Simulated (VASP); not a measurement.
# Na2Te (Fm-3m) in VASP: notebook

Runs on Na2Te. Level: RPBE. Tasks: single point, relaxation of cell and atoms.

Program: VASP 6.6.1. These are calculated values, not measurements. Logs are shortened: lines on timing, memory, paths and dates and some standing lists are left out, and cuts for length are marked.

**1. The cell of the first run**

Symmetry: Fm-3m, No. 225, cubic system. The conventional cell has a = 7.456 Å, b = 7.456 Å, c = 7.456 Å, α = 90.00°, β = 90.00°, γ = 90.00°. Within 4.2 Å of Na (site symmetry -43m) lie 4 Te at 3.23 Å and 6 Na at 3.73 Å. Te (site symmetry m-3m) has 8 Na at 3.23 Å within 4.2 Å.

**2. Single point, RPBE**

Contents of INCAR:

```
SYSTEM = Na2Te
ALGO = Normal ; EDIFF = 1E-7
ENCUT = 520 ; GGA = RP
ISIF = 2 ; ISMEAR = 0
LASPH = .True. ; LCHARG = .True.
LELF = .True. ; LREAL = .False.
LVHAR = .True. ; LWAVE = .False.
NBANDS = 17 ; NELM = 80
PREC = Accurate ; SIGMA = 0.02
```

Contents of KPOINTS:

```
k-points
0
Gamma
  6 6 6
  0 0 0
```

Contents of POSCAR:

```
Na2Te
1.0
    0.0000000000      3.7280868197      3.7280868197
    3.7280868197      0.0000000000      3.7280868197
    3.7280868197      3.7280868197      0.0000000000
Na Te
2 1
Direct
    0.2500000000      0.2500000000      0.2500000000
    0.7500000000      0.7500000000      0.7500000000
    0.0000000000      0.0000000000      0.0000000000
```

Potentials or basis: VASP PAW PBE potentials, release 64 (Na_pv, Te).

On the command line:

```sh
> cat potpaw_PBE.64/Na_pv/POTCAR potpaw_PBE.64/Te/POTCAR > POTCAR
> mpirun -np 1 vasp_std > vasp.out
```

OUTCAR:

```text
SYSTEM = Na2Te
   EDIFF = 1E-7
   ENCUT = 520
   GGA = RP
   ISIF = 2
   ISMEAR = 0
   LASPH = .True.
   LREAL = .False.
   NELM = 80
   PREC = Accurate

 ion  position               nearest neighbor table
   1  0.250  0.250  0.250-   3 3.23   3 3.23   3 3.23   3 3.23
   2  0.750  0.750  0.750-   3 3.23   3 3.23   3 3.23   3 3.23
   3  0.000  0.000  0.000-   2 3.23   2 3.23   2 3.23   1 3.23   2 3.23   1 3.23   1 3.23   1 3.23

  LATTYP: Found a face centered cubic cell.
 ALAT       =     7.4561736394

  Lattice vectors:

 A1 = (   0.0000000000,   3.7280868197,   3.7280868197)
 A2 = (   3.7280868197,   0.0000000000,   3.7280868197)
 A3 = (   3.7280868197,   3.7280868197,   0.0000000000)

Analysis of symmetry for initial positions (statically):
=====================================================================
 Subroutine PRICEL returns:
 Original cell was already a primitive cell.

 Routine SETGRP: Setting up the symmetry group for a
 face centered cubic supercell.

 Subroutine GETGRP returns: Found 48 space group operations
 (whereof 48 operations were pure point group operations)
 out of a pool of 48 trial point group operations.

The static configuration has the point symmetry O_h .

Analysis of symmetry for dynamics (positions and initial velocities):
=====================================================================
 Subroutine PRICEL returns:
 Original cell was already a primitive cell.

 Routine SETGRP: Setting up the symmetry group for a
 face centered cubic supercell.

 Subroutine GETGRP returns: Found 48 space group operations
 (whereof 48 operations were pure point group operations)
 out of a pool of 48 trial point group operations.

The dynamic configuration has the point symmetry O_h .

 Subroutine INISYM returns: Found 48 space group operations
 (whereof 48 operations are pure point group operations),
 and found     1 'primitive' translations

----------------------------------------------------------------------------------------

                                     Primitive cell

  volume of cell :     103.6306

  direct lattice vectors                    reciprocal lattice vectors
     0.000000000  3.728086820  3.728086820    -0.134117048  0.134117048  0.134117048
     3.728086820  0.000000000  3.728086820     0.134117048 -0.134117048  0.134117048
     3.728086820  3.728086820  0.000000000     0.134117048  0.134117048 -0.134117048
[... 76 lines left out ...]
   NELM   =     80;   NELMIN=  2; NELMDL= -5     # of ELM steps
   EDIFF  = 0.1E-06   stopping-criterion for ELM
   LREAL  =      F    real-space projection
   EDIFFG = 0.1E-05   stopping-criterion for IOM
   NSW    =      0    number of steps for IOM
   IBRION =     -1    ionic relax: 0-MD 1-quasi-New 2-CG
   NFREE  =      0    steps in history (QN), initial steepest desc. (CG)
   ISIF   =      2    stress and relaxation
   ISYM   =      2    0-nonsym 1-usesym 2-fastsym
   POTIM  = 0.5000    time-step for ionic-motion
   TEBEG  =    0.0;   TEEND  =   0.0 temperature during run
   PSTRESS=    0.0 pullay stress
   NELECT =      20.0000    total number of electrons
   NUPDOWN=      -1.0000    fix difference up-down
   EMIN   =  10.00;   EMAX   =-10.00  energy-range for DOS
   EFERMI =   0.00;   METHOD = LEGACY
   ISMEAR =     0;   SIGMA  =   0.02  broadening in eV -4-tet -1-fermi 0-gaus
   EFERMI_NEDOS =   21; number of points for ismear=-14 and -15
   IALGO  =     38    algorithm
   IMIX   =      4    mixing-type and parameters
     AMIX     =   0.40;   BMIX     =  1.00
     AMIX_MAG =   1.60;   BMIX_MAG =  1.00
  volume/ion in A,a.u.               =      34.54       233.11
  Fermi-wavevector in a.u.,A,eV,Ry     =   0.946068  1.787808 12.177810  0.895044
  Thomas-Fermi vector in A             =   2.074030
   LORBIT       =      0    0 simple, 1 ext, 2 COOP (PROOUT), +10 PAW based schemes
   GGA     = RP    functional components
   LHFCALC =     F    Hartree Fock is set to
   AEXX    =    0.0000 exact exchange contribution
   IVDW    =     0    specifies the selected vdW correction
   LEPSILON=     F    determine dielectric tensor
   LRPA    =     F    only Hartree local field effects (RPA)
 non-spin polarized calculation
 Gauss-broadening in eV      SIGMA  =   0.02
  energy-cutoff  :      520.00
  volume of cell :      103.63
 maximum number of plane-waves:      2806
   NGX = 19   NGY = 19   NGZ = 19

 number of electron      20.0000013 magnetization

 Free energy of the ion-electron system (eV)
  ---------------------------------------------------
  ext. energy  EPLUGINS =         0.00000000
  ---------------------------------------------------
  free energy    TOTEN  =        -8.05413593 eV

  energy without entropy =       -8.05413593  energy(sigma->0) =       -8.05413593

 E-fermi :   0.6993     XC(G=0):  -6.8962

 val. band max:        0.5535610794   @ k =   0.0000   0.0000   0.0000
 cond. band min:       2.6535207088   @ k =   0.0000   0.0000   0.0000
 fundamental gap:      2.0999596294
 Fermi energy:         0.6992666593

 k-point     1 :       0.0000    0.0000    0.0000
  band No.  band energies     occupation
      1     -22.5724      2.00000
      2     -22.5724      2.00000
      3     -22.5724      2.00000
      4     -22.5579      2.00000
      5     -22.5579      2.00000
      6     -22.5579      2.00000
[... 297 lines left out ...]
      4     -22.5607      2.00000
      5     -22.5556      2.00000
      6     -22.5548      2.00000
[... 9 lines left out ...]
     16       9.4339      0.00000
     17      10.2539      0.00000

------------------------ aborting loop because EDIFF is reached ----------------------------------------

  FORCE on cell =-STRESS in cart. coord.  units (eV):
  Direction    XX          YY          ZZ          XY          YZ          ZX
  --------------------------------------------------------------------------------------
  -------------------------------------------------------------------------------------
  Total        0.0125194      0.0125194      0.0125194      0.0000000     -0.0000000      0.0000000
  in kB        0.1935564      0.1935564      0.1935564      0.0000000     -0.0000000      0.0000000
  external PRESSURE =       0.1935564 kB  Pullay stress =       0.0000000 kB

 VOLUME and BASIS-vectors are now :
 -----------------------------------------------------------------------------
  energy-cutoff  :      520.00
  volume of cell :      103.63
      direct lattice vectors                 reciprocal lattice vectors
     0.000000000  3.728086820  3.728086820    -0.134117048  0.134117048  0.134117048
     3.728086820  0.000000000  3.728086820     0.134117048 -0.134117048  0.134117048
     3.728086820  3.728086820  0.000000000     0.134117048  0.134117048 -0.134117048

 POSITION                                       TOTAL-FORCE (eV/Angst)
 -----------------------------------------------------------------------------------
      1.86404      1.86404      1.86404        -0.000000     -0.000000     -0.000000
      5.59213      5.59213      5.59213         0.000000      0.000000      0.000000
      0.00000      0.00000      0.00000        -0.000000      0.000000      0.000000
 -----------------------------------------------------------------------------------
    total drift:                                0.000000     -0.000000      0.000000

  FREE ENERGIE OF THE ION-ELECTRON SYSTEM (eV)
  ---------------------------------------------------
  free  energy   TOTEN  =        -8.0541359263 eV

  energy  without entropy=       -8.0541359263  energy(sigma->0) =       -8.05413593
```

Wall time 61 s (1 thread of Intel Xeon 8259CL, shared host); peak memory 0.25 GiB.

What came out:

- Free energy: -8.0541 eV
- Pressure: 0.0 GPa
- Band gap on the k mesh: 2.10 eV

Caveat: the PAW data sets were made with another functional, which shifts forces and pressure a little; spin-orbit coupling is left out, which moves the levels of the heavy elements.

**3. Relaxation of cell and atoms, RPBE**

This run uses another cell than the first one, of 32.60 Å³/atom.

Contents of INCAR:

```
SYSTEM = Na2Te
  PREC = Accurate
  ENCUT = 600
  EDIFF = 1E-6
  ISMEAR = 0
  SIGMA = 0.02
  LREAL = .FALSE.
  LASPH = .TRUE.
  NELM = 60
  ALGO = Normal
  ISIF = 3
  LWAVE = .FALSE.
  LCHARG = .FALSE.
  GGA = RP
  IBRION = 2
  NSW = 80
  EDIFFG = -0.005
```

Contents of KPOINTS:

```
Automatic mesh
0
G
  6 6 6
  0 0 0
```

Contents of POSCAR:

```
Na2Te
1.0
    0.0000000000      3.6570000000      3.6570000000
    3.6570000000      0.0000000000      3.6570000000
    3.6570000000      3.6570000000      0.0000000000
Na Te
2 1
Direct
    0.2500000000      0.2500000000      0.2500000000
    0.7500000000      0.7500000000      0.7500000000
    0.0000000000      0.0000000000      0.0000000000
```

Potentials or basis: VASP PAW PBE potentials, release 64 (Na_pv, Te).

On the command line:

```sh
> cat potpaw_PBE.64/Na_pv/POTCAR potpaw_PBE.64/Te/POTCAR > POTCAR
> mpirun -np 1 vasp_std > vasp.out
```

Run time: 2.8 min. Hardware: 1 thread of Intel Xeon 8259CL, shared host; peak memory 0.28 GiB.

It converged, with:

```
Free energy                           : -8.0541 eV
Relaxed volume                        : 34.60 Å³/atom
Relaxed cell                          : a = 5.275 Å, b = 5.275 Å, c = 5.275 Å, α = 60.00°, β = 60.00°, γ = 60.00°
Space group after relaxing (to 0.1 Å) : Fm-3m (No. 225)
Energy gained by relaxing             : 6.8 meV/atom
Ionic steps                           : 4
Pressure after relaxing               : 0.0 GPa
Band gap on the k mesh                : 2.10 eV
```

The path:
```csv
step,energy change (eV),largest force (eV/Å),pressure (GPa),volume (Å³)
1,0.0000,0.0000,1.16,97.81
2,-0.0169,0.0000,0.46,101.20
3,-0.0205,0.0000,-0.06,104.11
4,-0.0205,0.0000,0.01,103.79
```

Final structure:
```
Na Te
1.0
     0.00000    3.73000    3.73000
     3.73000    0.00000    3.73000
     3.73000    3.73000    0.00000
Na Te
2 1
Direct
  0.25000 0.25000 0.25000
  0.75000 0.75000 0.75000
  0.00000 0.00000 0.00000
```

Levels at points of the mesh, in eV from the valence-band top:
```tsv
k point	band 8	band 9	band 10	band 11	band 12	band 13
(0.00, 0.00, 0.00)	0.00	0.00	0.00	2.10	5.68	5.68
(0.50, 0.00, 0.00)	-1.62	-0.18	-0.18	3.45	5.48	5.48
(0.50, 0.50, 0.00)	-1.50	-0.53	-0.53	3.25	4.12	7.39
```

Caveat: the PAW data sets were made with another functional, which shifts forces and pressure a little; spin-orbit coupling is left out, which moves the levels of the heavy elements. RPBE and its kin give volumes clearly too large for solids.
